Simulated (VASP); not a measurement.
# Li3Mg (Pmm2) in VASP: further runs, part 2 of 2

VASP 6.6.1. The steps go on from the part before.

**3. Single point, PBEsol**

INCAR

```
PREC = Accurate
ENCUT = 520
EDIFF = 1E-6
ISMEAR = -1
SIGMA = 0.1
LREAL = False
LASPH = True
NELM = 60
ALGO = Normal
ISIF = 2
LWAVE = False
LCHARG = False
GGA = PS
NBANDS = 14
```

KPOINTS

```
regular mesh
0
Gamma
  8 5 5
```

POSCAR

```
Li3Mg
1.0
    3.0512552300      0.0000000000      0.0000000000
    0.0000000000      5.0552671200      0.0000000000
    0.0000000000      0.0000000000      5.2769431000
Li Mg
3 1
Direct
    0.0000000000      0.0000000000      0.9945255000
    0.5000000000      0.0000000000      0.4934036100
    0.5000000000      0.5000000000      0.8360069900
    0.0000000000      0.5000000000      0.3427309000
```

Potentials or basis: VASP PAW PBE potentials, release 64 (Li_sv, Mg).

On the command line:

```bash
cat potpaw_PBE.64/Li_sv/POTCAR potpaw_PBE.64/Mg/POTCAR > POTCAR
mpirun -np 1 vasp_std > vasp.out
```

OUTCAR:

```text
PREC = Accurate
   ENCUT = 520
   EDIFF = 1E-6
   ISMEAR = -1
   LREAL = False
   LASPH = True
   NELM = 60
   ISIF = 2
   GGA = PS

 ion  position               nearest neighbor table
   1  0.000  0.000  0.995-   4 3.12   4 3.12
   2  0.500  0.000  0.493-   4 3.06   4 3.06   4 3.06   4 3.06
   3  0.500  0.500  0.836-   4 3.02   4 3.02   4 3.08   4 3.08
   4  0.000  0.500  0.343-   3 3.02   3 3.02   2 3.06   2 3.06   2 3.06   2 3.06   3 3.08   3 3.08
                             1 3.12   1 3.12

  LATTYP: Found a simple orthorhombic cell.
 ALAT       =     3.0512552300
 B/A-ratio  =     1.6567827792
 C/A-ratio  =     1.7294335289

  Lattice vectors:

 A1 = (   3.0512552300,   0.0000000000,   0.0000000000)
 A2 = (   0.0000000000,   5.0552671200,   0.0000000000)
 A3 = (   0.0000000000,   0.0000000000,   5.2769431000)

Analysis of symmetry for initial positions (statically):
=====================================================================
 Subroutine PRICEL returns:
 Original cell was already a primitive cell.

 Routine SETGRP: Setting up the symmetry group for a
 simple orthorhombic supercell.

 Subroutine GETGRP returns: Found  4 space group operations
 (whereof  4 operations were pure point group operations)
 out of a pool of  8 trial point group operations.

The static configuration has the point symmetry C_2v.

Analysis of symmetry for dynamics (positions and initial velocities):
=====================================================================
 Subroutine PRICEL returns:
 Original cell was already a primitive cell.

 Routine SETGRP: Setting up the symmetry group for a
 simple orthorhombic supercell.

 Subroutine GETGRP returns: Found  4 space group operations
 (whereof  4 operations were pure point group operations)
 out of a pool of  8 trial point group operations.

The dynamic configuration has the point symmetry C_2v.

 Subroutine INISYM returns: Found  4 space group operations
 (whereof  4 operations are pure point group operations),
 and found     1 'primitive' translations

----------------------------------------------------------------------------------------

                                     Primitive cell

  volume of cell :      81.3964

  direct lattice vectors                    reciprocal lattice vectors
     3.051255230  0.000000000  0.000000000     0.327733973  0.000000000  0.000000000
     0.000000000  5.055267120  0.000000000     0.000000000  0.197813484  0.000000000
     0.000000000  0.000000000  5.276943100     0.000000000  0.000000000  0.189503654

  length of vectors
     3.051255230  5.055267120  5.276943100     0.327733973  0.197813484  0.189503654

  position of ions in fractional coordinates (direct lattice)
     0.000000000  0.000000000  0.994525500
     0.500000000  0.000000000  0.493403610
     0.500000000  0.500000000  0.836006990
     0.000000000  0.500000000  0.342730900

  ion indices of the primitive-cell ions
   primitive index   ion index
                 1           1
                 2           2
                 3           3
                 4           4

----------------------------------------------------------------------------------------

[... 31 lines left out ...]
  0.000000  0.200000  0.000000      2.000000
[... 16 lines left out ...]
  0.250000  0.200000  0.200000      8.000000
  0.375000  0.200000  0.200000      8.000000
 [... further k-points ...]
   k-points           NKPTS =     45   k-points in BZ     NKDIM =     45   number of bands    NBANDS=     14
   number of dos      NEDOS =    301   number of ions     NIONS =      4
   total plane-waves  NPLWV =  38400
   dimension x,y,z NGX =    24 NGY =   40 NGZ =   40
   dimension x,y,z NGXF=    48 NGYF=   80 NGZF=   80
   ions per type =               3   1
   NGX,Y,Z   is equivalent  to a cutoff of  13.08, 13.15, 12.60 a.u.
   NGXF,Y,Z  is equivalent  to a cutoff of  26.15, 26.31, 25.20 a.u.
 SYSTEM =  unknown system
   PREC   = accura    normal or accurate (medium, high low for compatibility)
   ISTART =      0    job   : 0-new  1-cont  2-samecut
   ICHARG =      2    charge: 1-file 2-atom 10-const
   ISPIN  =      1    spin polarized calculation?
   LNONCOLLINEAR =      F non collinear calculations
   LSORBIT =      F    spin-orbit coupling
   LASPH  =      T    aspherical Exc in radial PAW
   ENCUT  =  520.0 eV  38.22 Ry    6.18 a.u.   5.67  9.40  9.81*2*pi/ulx,y,z
   NELM   =     60;   NELMIN=  2; NELMDL= -5     # of ELM steps
   EDIFF  = 0.1E-05   stopping-criterion for ELM
   LREAL  =      F    real-space projection
   EDIFFG = 0.1E-04   stopping-criterion for IOM
   NSW    =      0    number of steps for IOM
   IBRION =     -1    ionic relax: 0-MD 1-quasi-New 2-CG
   NFREE  =      0    steps in history (QN), initial steepest desc. (CG)
   ISIF   =      2    stress and relaxation
   ISYM   =      2    0-nonsym 1-usesym 2-fastsym
   POTIM  = 0.5000    time-step for ionic-motion
   TEBEG  =    0.0;   TEEND  =   0.0 temperature during run
   PSTRESS=    0.0 pullay stress
   NELECT =      11.0000    total number of electrons
   NUPDOWN=      -1.0000    fix difference up-down
   EMIN   =  10.00;   EMAX   =-10.00  energy-range for DOS
   EFERMI =   0.00;   METHOD = LEGACY
   ISMEAR =    -1;   SIGMA  =   0.10  broadening in eV -4-tet -1-fermi 0-gaus
   EFERMI_NEDOS =   21; number of points for ismear=-14 and -15
   IALGO  =     38    algorithm
   IMIX   =      4    mixing-type and parameters
     AMIX     =   0.40;   BMIX     =  1.00
     AMIX_MAG =   1.60;   BMIX_MAG =  1.00
  volume/ion in A,a.u.               =      20.35       137.32
  Fermi-wavevector in a.u.,A,eV,Ry     =   0.840112  1.587582  9.602839  0.705789
  Thomas-Fermi vector in A             =   1.954441
   LORBIT       =      0    0 simple, 1 ext, 2 COOP (PROOUT), +10 PAW based schemes
   GGA     = PS    functional components
   LHFCALC =     F    Hartree Fock is set to
   AEXX    =    0.0000 exact exchange contribution
   IVDW    =     0    specifies the selected vdW correction
   LEPSILON=     F    determine dielectric tensor
   LRPA    =     F    only Hartree local field effects (RPA)
 non-spin polarized calculation
  energy-cutoff  :      520.00
  volume of cell :       81.40
 maximum number of plane-waves:      2206
 NGX is ok and might be reduce to    24
   NGX = 11   NGY = 19   NGZ = 19

 number of electron      11.0000024 magnetization

 Free energy of the ion-electron system (eV)
  ---------------------------------------------------
  ext. energy  EPLUGINS =         0.00000000
  ---------------------------------------------------
  free energy    TOTEN  =        -7.78431781 eV

  energy without entropy =       -7.73930415  energy(sigma->0) =       -7.76181098

 E-fermi :   1.1964     XC(G=0):  -7.5251

 val. band max:        1.1649286298   @ k =   0.0000   0.4000   0.0000
 cond. band min:       1.2170556616   @ k =   0.2500   0.2000   0.4000
 fundamental gap:      0.0521270318
 Fermi energy:         1.1964132727

 k-point     1 :       0.0000    0.0000    0.0000
  band No.  band energies     occupation
      1     -44.7530      2.00000
      2     -44.5322      2.00000
      3     -44.5268      2.00000
      4      -3.6109      2.00000
      5       0.6026      1.99474
      6       0.6487      1.99167
      7       1.5607      0.05101
      8       2.9964      0.00000
      9       5.3819      0.00000
     10       6.4168      0.00000
     11       6.5110      0.00000
     12       8.2680      0.00000
     13       9.5987      0.00000
     14      13.4552      0.00000
[... 377 lines left out ...]
      1     -44.7471      2.00000
      2     -44.5262      2.00000
      3     -44.5216      2.00000
      4      -1.3276      2.00000
      5       1.3589      0.32907
      6       1.7447      0.00828
      7       2.1805      0.00011
      8       4.4258      0.00000
      9       4.8594      0.00000
     10       5.2703      0.00000
     11       6.2555      0.00000
     12       6.8326      0.00000
     13       8.2183      0.00000
     14       8.3912      0.00000

 [... further k-points ...]
[... 5 lines left out ...]
  --------------------------------------------------------------------------------------
  -------------------------------------------------------------------------------------
  Total        0.1718014     -0.1617678     -0.2320072      0.0000000      0.0000000      0.0000000
  in kB        3.3816773     -3.1841806     -4.5667483      0.0000000      0.0000000      0.0000000
  external PRESSURE =      -1.4564172 kB  Pullay stress =       0.0000000 kB

 VOLUME and BASIS-vectors are now :
 -----------------------------------------------------------------------------
  energy-cutoff  :      520.00
  volume of cell :       81.40
      direct lattice vectors                 reciprocal lattice vectors
     3.051255230  0.000000000  0.000000000     0.327733973  0.000000000  0.000000000
     0.000000000  5.055267120  0.000000000     0.000000000  0.197813484  0.000000000
     0.000000000  0.000000000  5.276943100     0.000000000  0.000000000  0.189503654

 POSITION                                       TOTAL-FORCE (eV/Angst)
 -----------------------------------------------------------------------------------
      0.00000      0.00000      5.24805         0.000000      0.000000      0.004276
      1.52563      0.00000      2.60366         0.000000      0.000000     -0.018167
      1.52563      2.52763      4.41156         0.000000      0.000000      0.045246
      0.00000      2.52763      1.80857         0.000000      0.000000     -0.031355
 -----------------------------------------------------------------------------------
    total drift:                                0.000000     -0.000000     -0.002051

  FREE ENERGIE OF THE ION-ELECTRON SYSTEM (eV)
  ---------------------------------------------------
  free  energy   TOTEN  =        -7.7843178083 eV

  energy  without entropy=       -7.7393041540  energy(sigma->0) =       -7.76181098
```

OSZICAR:

```text
N       E                     dE             d eps       ncg     rms          rms(c)
DAV:   1     0.310191959439E+02    0.31019E+02   -0.39359E+03  1260   0.682E+02
DAV:   2    -0.710295002244E+00   -0.31729E+02   -0.30735E+02  1526   0.159E+02
DAV:   3    -0.775353324355E+01   -0.70432E+01   -0.69680E+01  2448   0.361E+01
DAV:   4    -0.787660871513E+01   -0.12308E+00   -0.12304E+00  1570   0.862E+00
DAV:   5    -0.788027570510E+01   -0.36670E-02   -0.36669E-02  2032   0.117E+00    0.111E+00
DAV:   6    -0.780795461760E+01    0.72321E-01   -0.10369E-01  1578   0.689E-01    0.646E-01
DAV:   7    -0.778679859979E+01    0.21156E-01   -0.41277E-02  1638   0.510E-01    0.229E-01
DAV:   8    -0.778430812709E+01    0.24905E-02   -0.27911E-03  1668   0.248E-01    0.271E-02
DAV:   9    -0.778432226637E+01   -0.14139E-04   -0.45593E-04  2010   0.111E-01    0.256E-02
DAV:  10    -0.778431878756E+01    0.34788E-05   -0.10626E-05  1710   0.217E-02    0.112E-02
DAV:  11    -0.778431780826E+01    0.97930E-06   -0.28230E-06  1880   0.116E-02
   1 F= -.77843178E+01 E0= -.77618110E+01  d E =-.450137E-01
```

stdout:

```text
POSCAR found type information on POSCAR LiMg
 POSCAR found :  2 types and       4 ions
 scaLAPACK will be used
 -----------------------------------------------------------------------------
|                                                                             |
|                                                                             |
|     You enforced a specific xc type in the INCAR file but a different       |
|     I HOPE YOU KNOW WHAT YOU ARE DOING!                                     |
|                                                                             |
 -----------------------------------------------------------------------------

 LDA part: xc-table for (Slater+PW92), standard interpolation
 POSCAR, INCAR and KPOINTS ok, starting setup
 FFT: planning ... GRIDC
 FFT: planning ... GRID_SOFT
 FFT: planning ... GRID
 WAVECAR not read
 entering main loop
```

It took 18 s on 1 thread of Intel Xeon Platinum 8488C (Sapphire Rapids), shared host; peak memory 0.21 GiB.

What came out:

```
Free energy            : -7.7843 eV
Largest force          : 0.045 eV/Å
Band gap on the k mesh : zero (an odd number of electrons rules out a gap without spin polarisation)
```

Forces in eV/Å, atoms in the order of the input:
```
Li   0.000  0.000  0.004
Li   0.000  0.000 -0.018
Li   0.000  0.000  0.045
Mg   0.000  0.000 -0.031
```

Levels at points of the mesh, in eV from the Fermi level:
| k point | band 1 | band 2 | band 3 | band 4 | band 5 | band 6 | band 7 | band 8 | band 9 | band 10 |
| --- | --- | --- | --- | --- | --- | --- | --- | --- | --- | --- |
| (0.00, 0.00, 0.00) | -45.95 | -45.73 | -45.72 | -4.81 | -0.59 | -0.55 | 0.36 | 1.80 | 4.19 | 5.22 |
| (0.50, 0.00, 0.00) | -45.94 | -45.72 | -45.72 | -1.59 | -1.11 | 2.59 | 2.72 | 3.17 | 3.24 | 3.26 |

Caveat: the cutoff is under 1.25 times the usual one of these potentials, so pressure, stress and relaxed cells hold a basis-set (Pulay) error; the PAW data sets were made with another functional, which shifts forces and pressure a little.

**4. Single point, LDA**

INCAR

```
ALGO = Normal
EDIFF = 1E-6
ENCUT = 520
ISIF = 2
ISMEAR = -1
LASPH = T
LCHARG = F
LREAL = F
LWAVE = F
NBANDS = 14
NELM = 60
PREC = Accurate
SIGMA = 0.1
```

KPOINTS

```
k-points
0
Gamma
  8 5 5
```

POSCAR is that of step 3.

Potentials or basis: VASP PAW LDA potentials, release 64 (Li_sv, Mg).

On the command line:

```bash
cat potpaw_LDA.64/Li_sv/POTCAR potpaw_LDA.64/Mg/POTCAR > POTCAR
mpirun -np 1 vasp_std > vasp.out
```

OUTCAR:

```text
EDIFF = 1E-6
   ENCUT = 520
   ISIF = 2
   ISMEAR = -1
   LASPH = T
   LREAL = F
   NELM = 60
   PREC = Accurate

 ion  position               nearest neighbor table
   1  0.000  0.000  0.995-   4 3.12   4 3.12
   2  0.500  0.000  0.493-   4 3.06   4 3.06   4 3.06   4 3.06
   3  0.500  0.500  0.836-   4 3.02   4 3.02   4 3.08   4 3.08
   4  0.000  0.500  0.343-   3 3.02   3 3.02   2 3.06   2 3.06   2 3.06   2 3.06   3 3.08   3 3.08
                             1 3.12   1 3.12

  LATTYP: Found a simple orthorhombic cell.
 ALAT       =     3.0512552300
 B/A-ratio  =     1.6567827792
 C/A-ratio  =     1.7294335289

  Lattice vectors:

 A1 = (   3.0512552300,   0.0000000000,   0.0000000000)
 A2 = (   0.0000000000,   5.0552671200,   0.0000000000)
 A3 = (   0.0000000000,   0.0000000000,   5.2769431000)

Analysis of symmetry for initial positions (statically):
=====================================================================
 Subroutine PRICEL returns:
 Original cell was already a primitive cell.

 Routine SETGRP: Setting up the symmetry group for a
 simple orthorhombic supercell.

 Subroutine GETGRP returns: Found  4 space group operations
 (whereof  4 operations were pure point group operations)
 out of a pool of  8 trial point group operations.

The static configuration has the point symmetry C_2v.

Analysis of symmetry for dynamics (positions and initial velocities):
=====================================================================
 Subroutine PRICEL returns:
 Original cell was already a primitive cell.

 Routine SETGRP: Setting up the symmetry group for a
 simple orthorhombic supercell.

 Subroutine GETGRP returns: Found  4 space group operations
 (whereof  4 operations were pure point group operations)
 out of a pool of  8 trial point group operations.

The dynamic configuration has the point symmetry C_2v.

 Subroutine INISYM returns: Found  4 space group operations
 (whereof  4 operations are pure point group operations),
 and found     1 'primitive' translations

[... 123 lines left out ...]
   GGA     = CA    functional components
   LHFCALC =     F    Hartree Fock is set to
   AEXX    =    0.0000 exact exchange contribution
   IVDW    =     0    specifies the selected vdW correction
   LEPSILON=     F    determine dielectric tensor
   LRPA    =     F    only Hartree local field effects (RPA)
 non-spin polarized calculation
  energy-cutoff  :      520.00
  volume of cell :       81.40
 maximum number of plane-waves:      2206
 NGX is ok and might be reduce to    24
   NGX = 11   NGY = 19   NGZ = 19

 number of electron      11.0000023 magnetization

 Free energy of the ion-electron system (eV)
  ---------------------------------------------------
  ext. energy  EPLUGINS =         0.00000000
  ---------------------------------------------------
  free energy    TOTEN  =        -8.13745543 eV

  energy without entropy =       -8.09186841  energy(sigma->0) =       -8.11466192

 E-fermi :   1.1541     XC(G=0):  -7.6568

 val. band max:        1.1174975627   @ k =   0.0000   0.4000   0.0000
 cond. band min:       1.1774364678   @ k =   0.3750   0.0000   0.2000
 fundamental gap:      0.0599389051
 Fermi energy:         1.1540943132

 k-point     1 :       0.0000    0.0000    0.0000
  band No.  band energies     occupation
      1     -44.5308      2.00000
      2     -44.3217      2.00000
      3     -44.3163      2.00000
      4      -3.6322      2.00000
      5       0.5631      1.99459
      6       0.6051      1.99178
      7       1.5095      0.05561
      8       2.9648      0.00000
      9       5.2928      0.00000
     10       6.3953      0.00000
     11       6.4192      0.00000
     12       8.2340      0.00000
     13       9.4367      0.00000
     14      13.3081      0.00000
[... 377 lines left out ...]
      1     -44.5246      2.00000
      2     -44.3154      2.00000
      3     -44.3109      2.00000
      4      -1.3660      2.00000
      5       1.3149      0.33382
      6       1.6998      0.00850
      7       2.1243      0.00012
      8       4.3598      0.00000
      9       4.7912      0.00000
     10       5.2093      0.00000
     11       6.1639      0.00000
     12       6.7634      0.00000
     13       8.1152      0.00000
     14       8.3097      0.00000

 [... further k-points ...]
[... 5 lines left out ...]
  --------------------------------------------------------------------------------------
  -------------------------------------------------------------------------------------
  Total       -0.4267431     -0.7362100     -0.8037024      0.0000000      0.0000000      0.0000000
  in kB       -8.3998599    -14.4912957    -15.8197928      0.0000000      0.0000000      0.0000000
  external PRESSURE =     -12.9036495 kB  Pullay stress =       0.0000000 kB

 VOLUME and BASIS-vectors are now :
 -----------------------------------------------------------------------------
  energy-cutoff  :      520.00
  volume of cell :       81.40
      direct lattice vectors                 reciprocal lattice vectors
     3.051255230  0.000000000  0.000000000     0.327733973  0.000000000  0.000000000
     0.000000000  5.055267120  0.000000000     0.000000000  0.197813484  0.000000000
     0.000000000  0.000000000  5.276943100     0.000000000  0.000000000  0.189503654

 POSITION                                       TOTAL-FORCE (eV/Angst)
 -----------------------------------------------------------------------------------
      0.00000      0.00000      5.24805         0.000000      0.000000      0.017489
      1.52563      0.00000      2.60366         0.000000      0.000000     -0.031086
      1.52563      2.52763      4.41156         0.000000      0.000000      0.039791
      0.00000      2.52763      1.80857         0.000000      0.000000     -0.026194
 -----------------------------------------------------------------------------------
    total drift:                                0.000000     -0.000000      0.001961

  FREE ENERGIE OF THE ION-ELECTRON SYSTEM (eV)
  ---------------------------------------------------
  free  energy   TOTEN  =        -8.1374554285 eV

  energy  without entropy=       -8.0918684125  energy(sigma->0) =       -8.11466192
```

Run time: 17 s. Hardware: 1 thread of Intel Xeon Platinum 8488C (Sapphire Rapids), shared host; peak memory 0.18 GiB.

Results:

| Item | Value |
| --- | --- |
| Free energy | -8.1375 eV |
| Largest force | 0.040 eV/Å |
| Band gap on the k mesh | zero (an odd number of electrons rules out a gap without spin polarisation) |

Forces on the atoms (eV/Å):
```
Li   0.000  0.000  0.017
Li   0.000  0.000 -0.031
Li   0.000  0.000  0.040
Mg   0.000  0.000 -0.026
```

Caveat: the cutoff is under 1.25 times the usual one of these potentials, so pressure, stress and relaxed cells hold a basis-set (Pulay) error.

**5. Summary**

```tsv
level	potentials or basis	gap on the mesh (eV)	largest force (eV/Å)
BLYP	VASP PAW PBE potentials, release 64 (Li_sv, Mg)	none	0.04
PBEsol	VASP PAW PBE potentials, release 64 (Li_sv, Mg)	none	0.05
LDA	VASP PAW LDA potentials, release 64 (Li_sv, Mg)	none	0.04
```

Alike in all rows: task single point; no spin polarisation; cell as given; k mesh 8 × 5 × 5; cutoff (eV) 520; smearing fermi-dirac 0.1 eV.

Caveats: the cutoff is under 1.25 times the usual one of these potentials, so pressure, stress and relaxed cells hold a basis-set (Pulay) error; the PAW data sets were made with another functional, which shifts forces and pressure a little (at least some runs).

Absolute energies hang on the potentials; compare differences alone.

The gap in the log of VASP goes by the Fermi energy; the results here count the filled bands.